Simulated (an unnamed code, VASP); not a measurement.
**PbO (Litharge): VASP beside the unnamed code**

One calculation is typed for both programs; each brings its own data sets and cutoff. How far apart do they land? Other levels of theory on this material are compared in a session of their own.

Program: the unnamed code. Level of theory: plane waves, with VASP 6.6.1 beside it; band structure at LDA and band structure at BLYP. Results are calculated unless marked as measured.

### 1. The structure

The structure is tetragonal, space group P4/nmm (No. 129). Conventional cell: a = 3.978 Å, b = 3.978 Å, c = 5.026 Å, α = 90.00°, β = 90.00°, γ = 90.00°. Nearest to Pb lie 4 O at 2.31 Å. O has 4 Pb at 2.31 Å nearest. Farther neighbours and most contacts between anions are not listed.

As a file:

```cif
data_structure
_symmetry_space_group_name_H-M 'P 1'
_symmetry_Int_Tables_number 1
_cell_length_a 3.9777
_cell_length_b 3.9777
_cell_length_c 5.0259
_cell_angle_alpha 90.000
_cell_angle_beta 90.000
_cell_angle_gamma 90.000
_cell_volume 79.52
loop_
_atom_site_label
_atom_site_type_symbol
_atom_site_fract_x
_atom_site_fract_y
_atom_site_fract_z
_atom_site_occupancy
Pb1 Pb 0.00000 0.50000 0.76550 1
Pb2 Pb 0.50000 0.00000 0.23450 1
O3 O 0.50000 0.50000 0.00000 1
O4 O 0.00000 0.00000 0.00000 1
```

### 2. VASP: band structure, LDA

Levels along a path test the potential and the projectors away from the mesh points.

Lines of VASP's logs that name or quote its potential files are left out.

File INCAR:

```
SYSTEM = PbO
PREC = Accurate
ENCUT = 520
EDIFF = 1E-06
NELM = 100
ISMEAR = 0
SIGMA = 0.02
LREAL = .FALSE.
ALGO = Normal
GGA = CA
NBANDS = 34
LORBIT = 11
LWAVE = .FALSE.
LCHARG = .FALSE.
KPAR = 4
NCORE = 2
```

File POSCAR:

```
PbO
1.0
    3.9776877762      0.0000000000      0.0000000000
    0.0000000000      3.9776877762      0.0000000000
    0.0000000000      0.0000000000      5.0259000000
Pb O
2 2
Direct
    0.0000000000      0.5000000000      0.7655000000
    0.5000000000      0.0000000000      0.2345000000
    0.5000000000      0.5000000000      0.0000000000
    0.0000000000      0.0000000000      0.0000000000
```

File KPOINTS:

```
Automatic mesh
0
Gamma
4 4 3
0 0 0
```

File KPOINTS_OPT:

```
Line mode
16
Line-mode
Reciprocal
  0.00000000   0.00000000   0.00000000 GAMMA
  0.00000000   0.50000000   0.00000000 X

  0.00000000   0.50000000   0.00000000 X
  0.50000000   0.50000000   0.00000000 M

  0.50000000   0.50000000   0.00000000 M
  0.00000000   0.00000000   0.00000000 GAMMA

  0.00000000   0.00000000   0.00000000 GAMMA
  0.00000000   0.00000000   0.50000000 Z

  0.00000000   0.00000000   0.50000000 Z
  0.00000000   0.50000000   0.50000000 R

  0.00000000   0.50000000   0.50000000 R
  0.50000000   0.50000000   0.50000000 A

  0.50000000   0.50000000   0.50000000 A
  0.00000000   0.00000000   0.50000000 Z

  0.00000000   0.50000000   0.00000000 X
  0.00000000   0.50000000   0.50000000 R

  0.50000000   0.50000000   0.00000000 M
  0.50000000   0.50000000   0.50000000 A
```

Potentials, in the order of the species: Pb_d and O (PBE family, release 64).

Command:

```
$ mpirun -np 8 vasp_std
```

Numbers of over 12 decimals in the logs are rounded to 6 here.

Log:

```text
[banner, memory and clock lines left out]
running    8 mpi-ranks, on    1 nodes
 distrk:  each k-point on    2 cores,    4 groups
 distr:  one band on    2 cores,    1 groups

 POSCAR found type information on POSCAR PbO
 POSCAR found :  2 types and       4 ions
|                                                                             |
|               ----> ADVICE to this user running VASP <----                  |
|                                                                             |
|     You enforced a specific xc type in the INCAR file but a different       |
|     [... a line on the potential file left out ...]
|     I HOPE YOU KNOW WHAT YOU ARE DOING!                                     |
|                                                                             |

 LDA part: xc-table for (Slater(with rela. corr.)+CA(PZ))
 , standard interpolation
 POSCAR, INCAR and KPOINTS ok, starting setup
 FFT: planning ... GRIDC
 FFT: planning ... GRID_SOFT
 FFT: planning ... GRID
 WAVECAR not read
 entering main loop
       N       E                     dE             d eps       ncg     rms          rms(c)
DAV:   1     0.462999329342E+03    0.46300E+03   -0.18925E+04   816   0.140E+03
DAV:   2     0.293646385293E+02   -0.43363E+03   -0.40542E+03   824   0.392E+02
DAV:   3    -0.260946865077E+02   -0.55459E+02   -0.53764E+02   978   0.154E+02
DAV:   4    -0.286114438802E+02   -0.25168E+01   -0.25056E+01  1000   0.339E+01
DAV:   5    -0.286967151261E+02   -0.85271E-01   -0.85240E-01  1072   0.662E+00    0.114E+01
DAV:   6    -0.247940106918E+02    0.39027E+01   -0.18580E+01  1246   0.332E+01    0.537E+00
DAV:   7    -0.245661679080E+02    0.22784E+00   -0.24316E+00  1022   0.939E+00    0.238E+00
DAV:   8    -0.245026647619E+02    0.63503E-01   -0.48899E-01   938   0.363E+00    0.652E-01
DAV:   9    -0.244950985277E+02    0.75662E-02   -0.35869E-02  1302   0.138E+00    0.205E-01
DAV:  10    -0.244957460267E+02   -0.64750E-03   -0.81176E-03  1140   0.810E-01    0.785E-02
DAV:  11    -0.244955177138E+02    0.22831E-03   -0.12985E-03  1452   0.352E-01    0.325E-02
DAV:  12    -0.244955094764E+02    0.82374E-05   -0.17906E-04  1244   0.969E-02    0.957E-03
DAV:  13    -0.244955086023E+02    0.87412E-06   -0.22290E-05  1174   0.339E-02    0.219E-03
DAV:  14    -0.244955085984E+02    0.39254E-08   -0.10355E-06   534   0.931E-03
   1 F= -.24495509E+02 E0= -.24495509E+02  d E =-.136213E-14
 Start KPOINTS_OPT (optional k-point list driver)
k-point batch [1-12\144]
       N       E                     dE             ncg
DAV:   1     0.285442861475E+04   -0.13044E+04      816
DAV:   2    -0.229253728673E+04   -0.51470E+04      840
DAV:   3    -0.295903710196E+04   -0.66650E+03      946
DAV:   4    -0.299291222858E+04   -0.33875E+02     1000
DAV:   5    -0.299410961002E+04   -0.11974E+01     1120
DAV:   6    -0.299415579353E+04   -0.46184E-01     1128
DAV:   7    -0.299415675833E+04   -0.96480E-03     1152
DAV:   8    -0.299415676600E+04   -0.76679E-05     1056
DAV:   9    -0.299415676612E+04   -0.12446E-06      728
[...]
k-point batch [133-144\144]
       N       E                     dE             ncg
DAV:   1     0.262887596848E+04   -0.14544E+05      816
DAV:   2    -0.236334815602E+04   -0.49922E+04      824
DAV:   3    -0.298562140364E+04   -0.62227E+03      996
DAV:   4    -0.301350579617E+04   -0.27884E+02     1024
DAV:   5    -0.301451457451E+04   -0.10088E+01     1128
DAV:   6    -0.301455212994E+04   -0.37555E-01     1074
DAV:   7    -0.301455359085E+04   -0.14609E-02     1188
DAV:   8    -0.301455359943E+04   -0.85724E-05     1018
DAV:   9    -0.301455359957E+04   -0.14085E-06      686
```

Parts of OUTCAR (step 2):

```text
ion  position               nearest neighbor table
   1  0.000  0.500  0.766-   3 2.31   4 2.31   4 2.31   3 2.31   2 3.67   2 3.67   2 3.67   2 3.67
                             2 3.88   2 3.88   2 3.88   2 3.88
   2  0.500  0.000  0.234-   3 2.31   4 2.31   3 2.31   4 2.31   1 3.67   1 3.67   1 3.67   1 3.67
                             1 3.88   1 3.88   1 3.88   1 3.88
   3  0.500  0.500  0.000-   1 2.31   2 2.31   2 2.31   1 2.31
   4  0.000  0.000  0.000-   1 2.31   2 2.31   1 2.31   2 2.31

  LATTYP: Found a simple tetragonal cell.
 ALAT       =     3.9776877762
 C/A-ratio  =     1.2635230020

 Subroutine GETGRP returns: Found 16 space group operations
 (whereof  8 operations were pure point group operations)

The static configuration has the point symmetry D_2d.
 The point group associated with its full space group is D_4h.

 Found     12 irreducible k-points:

   k-points           NKPTS =     12   k-points in BZ     NKDIM =     12   number of bands    NBANDS=     34

   dimension x,y,z NGX =    30 NGY =   30 NGZ =   40
   dimension x,y,z NGXF=    60 NGYF=   60 NGZF=   80

   ENCUT  =  520.0 eV  38.22 Ry    6.18 a.u.   7.40  7.40  9.34*2*pi/ulx,y,z

   NELECT =      40.0000    total number of electrons

 k-points in reciprocal lattice and weights: Automatic mesh
   0.00000000  0.00000000  0.00000000       0.021
   0.25000000  0.00000000  0.00000000       0.083
   0.50000000  0.00000000  0.00000000       0.042
   0.25000000  0.25000000  0.00000000       0.083
   0.50000000  0.25000000  0.00000000       0.083
   0.50000000  0.50000000  0.00000000       0.021
   0.00000000  0.00000000  0.33333333       0.042
   0.25000000  0.00000000  0.33333333       0.167
   0.50000000  0.00000000  0.33333333       0.083
   0.25000000  0.25000000  0.33333333       0.167
   0.50000000  0.25000000  0.33333333       0.167
   0.50000000  0.50000000  0.33333333       0.042

 average (electrostatic) potential at core
       1 -91.2200       2 -91.2200       3 -69.3148       4 -69.3148

 E-fermi :   4.8514

 k-point     1 :       0.0000    0.0000    0.0000
  band No.  band energies     occupation
    ...
     16       0.3959      2.00000
     17       3.0391      2.00000
     18       3.0430      2.00000
     19       3.0430      2.00000
     20       4.7497      2.00000
     21       7.0533      0.00000
     22      10.0281      0.00000
     23      10.4148      0.00000
     24      10.4148      0.00000
     25      11.2576      0.00000
    ...

 k-point     2 :       0.2500    0.0000    0.0000
  band No.  band energies     occupation
    ...
     16       0.7664      2.00000
     17       2.2208      2.00000
     18       2.6331      2.00000
     19       2.7804      2.00000
     20       4.5838      2.00000
     21       8.2468      0.00000
     22       8.2984      0.00000
     23      10.1319      0.00000
     24      10.7298      0.00000
     25      10.9218      0.00000
    ...

 k-point     3 :       0.5000    0.0000    0.0000
  band No.  band energies     occupation
    ...
     16       1.5018      2.00000
     17       1.6798      2.00000
     18       1.6798      2.00000
     19       3.1068      2.00000
     20       3.1068      2.00000
     21       8.0977      0.00000
     22       8.0977      0.00000
     23      11.1940      0.00000
     24      11.1940      0.00000
     25      11.4326      0.00000
    ...

  Total       -0.8542875     -0.8542875     -0.5685963      0.0000000      0.0000000      0.0000000
  in kB      -17.2123190    -17.2123190    -11.4561690      0.0000000      0.0000000      0.0000000
  external PRESSURE =     -15.2936023 kB  Pullay stress =       0.0000000 kB

  energy-cutoff  :      520.00
  volume of cell :       79.52
      direct lattice vectors                 reciprocal lattice vectors
     3.977687776  0.000000000  0.000000000     0.251402336  0.000000000  0.000000000
     0.000000000  3.977687776  0.000000000     0.000000000  0.251402336  0.000000000
     0.000000000  0.000000000  5.025900000     0.000000000  0.000000000  0.198969339

 POSITION                                       TOTAL-FORCE (eV/Angst)
 -----------------------------------------------------------------------------------
      0.00000      1.98884      3.84733         0.000000     -0.000000      0.056687
      1.98884      0.00000      1.17857         0.000000      0.000000     -0.056687
      1.98884      1.98884      0.00000        -0.000000     -0.000000      0.000000
      0.00000      0.00000      0.00000         0.000000      0.000000      0.000000
 -----------------------------------------------------------------------------------
    total drift:                                0.000000      0.000000     -0.000000

  FREE ENERGIE OF THE ION-ELECTRON SYSTEM (eV)
  ---------------------------------------------------
  free  energy   TOTEN  =       -24.4955085984 eV

  energy  without entropy=      -24.4955085984  energy(sigma->0) =      -24.49550860

 total charge
# of ion       s       p       d       tot
------------------------------------------
    1        1.362   0.635   9.882  11.879
    2        1.362   0.635   9.882  11.879
    3        1.566   3.372   0.000   4.938
    4        1.566   3.372   0.000   4.938
--------------------------------------------------
tot          5.856   8.015  19.764  33.635

[... 3 further parts left out ...]
```

The run ends at a pressure of -1.53 GPa, with forces up to 0.057 eV/Å.

### 3. The unnamed code: band structure, LDA

The unnamed code runs on its default PAW (the set named soft_2) files.

The same cell, functional (in two slightly different forms), mesh and smearing now go to the unnamed code, which takes its cutoff from its data sets.

File input.yaml:

```yaml
crystal:
  lattice:
    - [3.9776877762, 0.0, 0.0]
    - [0.0, 3.9776877762, 0.0]
    - [0.0, 0.0, 5.0259]
  atoms:
    - { symbol: Pb, position: [0.0, 0.5, 0.7655] }
    - { symbol: Pb, position: [0.5, 0.0, 0.2345] }
    - { symbol: O, position: [0.5, 0.5, 0.0] }
    - { symbol: O, position: [0.0, 0.0, 0.0] }
hamiltonian:
  xc: lda
  pseudopotentials: { kind: paw }
kpoints:
  mp_grid: { grid: [4, 4, 3] }
  band_path:
    path:
      - [0.0, 0.0, 0.0]
      - [0.0, 0.13333, 0.0]
      - [0.0, 0.3, 0.0]
      - [0.0, 0.46667, 0.0]
      - [0.1, 0.5, 0.0]
      - [0.26667, 0.5, 0.0]
      - [0.43333, 0.5, 0.0]
      - [0.5, 0.5, 0.0]
      - [0.43333, 0.43333, 0.0]
      - [0.26667, 0.26667, 0.0]
      - [0.1, 0.1, 0.0]
      - [0.0, 0.0, 0.03333]
      - [0.0, 0.0, 0.2]
      - [0.0, 0.0, 0.36667]
      - [0.0, 0.0, 0.5]
      - [0.0, 0.16667, 0.5]
      - [0.0, 0.3, 0.5]
      - [0.0, 0.46667, 0.5]
      - [0.1, 0.5, 0.5]
      - [0.26667, 0.5, 0.5]
      - [0.43333, 0.5, 0.5]
      - [0.43333, 0.43333, 0.5]
      - [0.26667, 0.26667, 0.5]
      - [0.1, 0.1, 0.5]
      - [0.0, 0.5, 0.03333]
      - [0.0, 0.5, 0.2]
      - [0.0, 0.5, 0.36667]
      - [0.5, 0.5, 0.0]
      - [0.5, 0.5, 0.16667]
      - [0.5, 0.5, 0.33333]
      - [0.5, 0.5, 0.5]
    npoints: 1
scf:
  occupations: { method: gaussian, width: 0.02 }
  n_extra_bands: 8
output:
  forces: true
  stress: true
  eigenvalues: true
```

Command:

```
$ dft run input.yaml --threads 2 --pin off --max-ram 4608MiB --backend cpu --events-out ev --progress --plain --runs-dir out
```

Log:

```text
scf.n_extra_bands = 8 over 20 filled bands (N_el = 40.0): the run solves 28 bands
Engine: dft, aarch64-unknown-linux-gnu
Pseudopotentials: kind: paw
Pseudopotential: Pb, paw, valence charge 14, recommended cutoff 420 eV (normal), Pb.paw
Pseudopotential: O, paw, valence charge 6, recommended cutoff 420 eV (normal), O.paw
Functional definition: SPW92
  exchange = slater_x
  correlation = pw_c
Crystal: 4 atoms, lattice volume = 79.520 Å³
Basis set: ecut = 420 eV, 1577 PW (Γ)
Bands: 28, of which v1, the nominal top of the filled ones, is band 20 counted from 1 (19 counted from 0)
Symmetry: 16 space group operations
Space group: P4/nmm (ITA 129), of the structure as read, at distance tolerance 4.3e-5 Å
k-points: 12 of 48
Non-local potential: Pb, projectors of the file, l = 0: 2, l = 1: 2, l = 2: 2, l = 3: 2
Non-local potential: O, projectors of the file, l = 0: 2, l = 1: 2, l = 2: 1
PAW form: soft (Blöchl's): semilocal exchange-correlation on the pseudo side does not see the compensation charge
PAW frozen core: Pb, regenerated for the run's functional, and the local potential with it (the file was generated under x = pbe(κ = 0.804, μ = 0.219515), c = pbe(β = 0.066725))
PAW frozen core: O, regenerated for the run's functional, and the local potential with it (the file was generated under x = pbe(κ = 0.804, μ = 0.219515), c = pbe(β = 0.066725))
PAW one-centre angular grid: Pb, 590 points (default); XC on 64 Gauss nodes
PAW one-centre angular grid: O, 110 points (default); XC on 64 Gauss nodes
Initial density: superposition of atomic densities (neutral atoms: chi_scale 0, normalization atom), corrected by the library's trained network
Initial wavefunctions: pseudopotential atomic-orbital guess
Functional: x = slater, c = lda
SCF iter   1: F=—  HF=-24314.588046 eV  |F-HF|=—  |Δ(HF+E_count)|=         —  Δρ=1.41e-2  dr2=1.60e-1  ethr=1.77e-3  ⟨swp⟩=6.8  Hψ=1613  notcnv=0  defer=1
preconditioner: auto → Resta (q_TF=auto, 2.433 Å⁻¹)  ε∞=3.3  [insulator: Δε(μ)=1.080 eV  Ē_g=17.196 eV  σ=0.020 eV  W_gap=1.00  n_scr=18 (ndim 8)  ℏωp=26.3 eV  f_vac=0.038  D(μ)=0.00/eV (n_scr^D=0)  ε∞_Penn≈3.3]
SCF iter   2: F=—  HF=-24314.562563 eV  |F-HF|=—  |Δ(HF+E_count)|=   2.55e-2  Δρ=7.30e-3  dr2=3.38e-2  ethr=3.99e-4  ⟨swp⟩=2.1  Hψ=567  notcnv=0  defer=30
SCF iter   3: F=—  HF=-24314.555400 eV  |F-HF|=—  |Δ(HF+E_count)|=   7.16e-3  Δρ=1.79e-3  dr2=1.61e-3  ethr=8.46e-5  ⟨swp⟩=2.0  Hψ=443  notcnv=0  defer=30
SCF iter   4: F=—  HF=-24314.554814 eV  |F-HF|=—  |Δ(HF+E_count)|=   5.86e-4  Δρ=2.83e-4  dr2=5.87e-5  ethr=4.03e-6  ⟨swp⟩=2.0  Hψ=559  notcnv=0  defer=30
SCF iter   5: F=—  HF=-24314.554803 eV  |F-HF|=—  |Δ(HF+E_count)|=   1.11e-5  Δρ=5.25e-5  dr2=3.98e-6  ethr=1.47e-7  ⟨swp⟩=2.1  Hψ=410  notcnv=0  defer=30
SCF iter   6: F=—  HF=-24314.554803 eV  |F-HF|=—  |Δ(HF+E_count)|=   3.85e-7  Δρ=1.79e-5  dr2=4.12e-7  ethr=9.96e-9  ⟨swp⟩=1.8  Hψ=389  notcnv=0  defer=30
SCF iter   7: F=-24314.554803 eV  HF=-24314.554803 eV  |F-HF|=3.81e-9  |Δ(HF+E_count)|=   7.68e-9  Δρ=3.77e-6  dr2=9.71e-9  ethr=2.50e-10  ⟨swp⟩=10.2  Hψ=1704  notcnv=0
SCF 1 converged in 7 iterations: F = -24314.554803 eV  dr2 = 9.71e-9
  greatest PAW one-centre occupation: 0.984 electrons in one spin orbital (limit 2), on the Pb atom at site 1 (counted from 0), in its partial waves of l = 2
NSCF: frozen V_eff on 31 k-points
SCF converged after 7 iterations
Free energy (F): -24314.554803 eV
Harris-Foulkes:  -24314.554803 eV  (|F-HF|=3.81e-9)
Internal energy: -24314.554803 eV  (E = F + TS)
E sigma→0 (E₀):  -24314.554803 eV
Fermi energy:    8.720396 eV
--- Per-component energies (eV) ---
  E_band       = -116.842233
  E_kinetic    = 926.715769
  E_local      = -3141.764968  (includes V_loc(G=0)·N_el)
  E_nonlocal   = 810.159395
  E_hartree    = 1244.802674
  E_xc         = -582.431825
  E_vxc        = -452.551430  (∫ρ·V_xc dr)
  E_paw        = -20500.900902  (= ΣΔE_a)
  E_vpaw       = -749.013492  (= ΣTr[D̂ρ^β])
  E_aug_tail   = 0.004883  (compensation charges beyond the density's cutoff)
  E_ewald      = -3071.178245
  E_core_change = 0.038416  (= ΣΔE_core)
  E_smearing   = -0.000000  (= −TS)
  E_closure    = -0.000000  (closes the sum)
  Σ components = -24314.554803   (vs F -24314.554803, Δ=0.00e0)
--- Forces (eV/Å), atoms counted from 1 ---
  atom   1  Pb     0.00000000     0.00000000     0.15438086
  atom   2  Pb     0.00000000     0.00000000    -0.15438086
  atom   3  O      0.00000000     0.00000000     0.00000000
  atom   4  O      0.00000000     0.00000000     0.00000000
  max |Σ_I F_I| component: 2.78e-17 eV/Å
--- Stress (GPa, compression-positive) ---
       -2.059814       0.000000       0.000000
        0.000000      -2.059814       0.000000
        0.000000       0.000000      -1.456675
  P = ⅓ Tr σ = -1.8588 GPa (-18.588 kbar)
--- Band table (eV; the first three rows and the last of 12) ---
  k-point 0: bands = [... 16 lower, 6.4190, 6.4260, 6.4260, 8.1016, 10.4232, 13.4121, 13.7788, 13.7788, ... 4 higher]
  k-point 1: bands = [... 16 lower, 6.3891, 6.4063, 6.4063, 7.5304, 9.9513, 12.3680, 12.3680, 12.6818, ... 4 higher]
  k-point 2: bands = [... 16 lower, 5.6020, 6.0174, 6.1625, 7.9348, 11.6093, 11.6685, 13.5006, 14.0933, ... 4 higher]
  k-point 11: bands = [... 16 lower, 6.0294, 6.0294, 7.0678, 7.0678, 10.6914, 10.6914, 13.7045, 13.7045, ... 4 higher]
```

The job ended after 3.5 s (2 threads of Arm Neoverse N1, shared host; peak memory 0.29 GiB; 6.4 s of CPU time).

### 4. Side by side

Known differences besides the potentials themselves: the two LDA forms differ slightly; the cutoff is 420 eV in the unnamed code and 520 eV in VASP; the unnamed code makes its cores anew for this functional, VASP keeps those of its PBE data sets; VASP's log shows a relativistic correction to its local exchange, the unnamed code's none. Total energies have different zeros and are not compared.

Both answers:

```
                                        quantity  unnamed  VASP  difference
                                  pressure (GPa)   -1.86  -1.53       -0.33
pressure without the unnamed code's Pulay correction (GPa)   -2.28  -1.53       -0.75
                   gap over the path points (eV)   1.219  1.200      +0.019
```

Forces (eV/Å; atoms numbered as in POSCAR):

```
atom       unnamed x, y, z          VASP x, y, z
 Pb1   0.000, 0.000, 0.154   0.000, 0.000, 0.057
 Pb2  0.000, 0.000, -0.154  0.000, 0.000, -0.057
  O3   0.000, 0.000, 0.000   0.000, 0.000, 0.000
  O4   0.000, 0.000, 0.000   0.000, 0.000, 0.000
```

Levels at points of the path, from each program's valence-band top (eV; 4 filled, then empty):

```
k (reciprocal lattice)                                 unnamed                                    VASP
     0.000 0.000 0.000  -1.70 -1.69 -1.69 -0.02 2.30 5.29 5.66  -1.73 -1.73 -1.73 -0.02 2.28 5.26 5.64
     0.000 0.133 0.000   -2.12 -1.82 -1.70 0.00 2.79 4.45 5.75   -2.15 -1.85 -1.74 0.00 2.77 4.42 5.72
     0.000 0.300 0.000  -2.62 -2.27 -2.08 -0.40 3.34 3.63 5.41  -2.65 -2.30 -2.11 -0.40 3.32 3.62 5.39
     0.000 0.467 0.000  -3.10 -2.92 -1.83 -1.44 3.28 3.40 6.30  -3.13 -2.95 -1.84 -1.46 3.27 3.39 6.28
     0.100 0.500 0.000  -2.77 -2.77 -1.60 -1.60 3.23 3.23 6.01  -2.80 -2.80 -1.62 -1.62 3.22 3.22 6.00
     0.267 0.500 0.000  -2.11 -2.11 -1.42 -1.42 2.40 2.40 5.38  -2.13 -2.13 -1.44 -1.44 2.39 2.39 5.37
     0.433 0.500 0.000  -1.68 -1.68 -1.12 -1.12 1.36 1.36 5.24  -1.68 -1.68 -1.15 -1.15 1.34 1.34 5.22
     0.500 0.500 0.000  -1.65 -1.65 -1.05 -1.05 1.22 1.22 5.22  -1.65 -1.65 -1.08 -1.08 1.20 1.20 5.21
     0.433 0.433 0.000  -1.88 -1.51 -1.31 -1.07 1.45 1.51 5.17  -1.88 -1.51 -1.34 -1.10 1.43 1.50 5.15
     0.267 0.267 0.000  -2.83 -2.80 -1.26 -0.55 2.94 3.23 4.76  -2.87 -2.83 -1.29 -0.55 2.92 3.23 4.74
```

The forces differ by 40 meV/Å r.m.s., which is 172.3 % of the r.m.s. force of 0.02 eV/Å (both taken over all components). Among the levels compared at these points, filled levels agree within 36 meV and empty ones within 34 meV. The unnamed code's pressure holds a Pulay correction of 0.42 GPa; VASP's holds none.

(Part 1 of 2 ends here.)

[Lines on the potential files, build, host, timing and source positions are cut from VASP's logs without a mark.]

[Logs are printed without paths, hosts, clocks, repeated set-up lines and the standing remarks that a program may print on its own settings, such as how far it seeks lower states.]

[Hosts, paths, dates, database ids (printed as entryN), source tags and the programs' standing remarks are cut or masked in the printed files.]
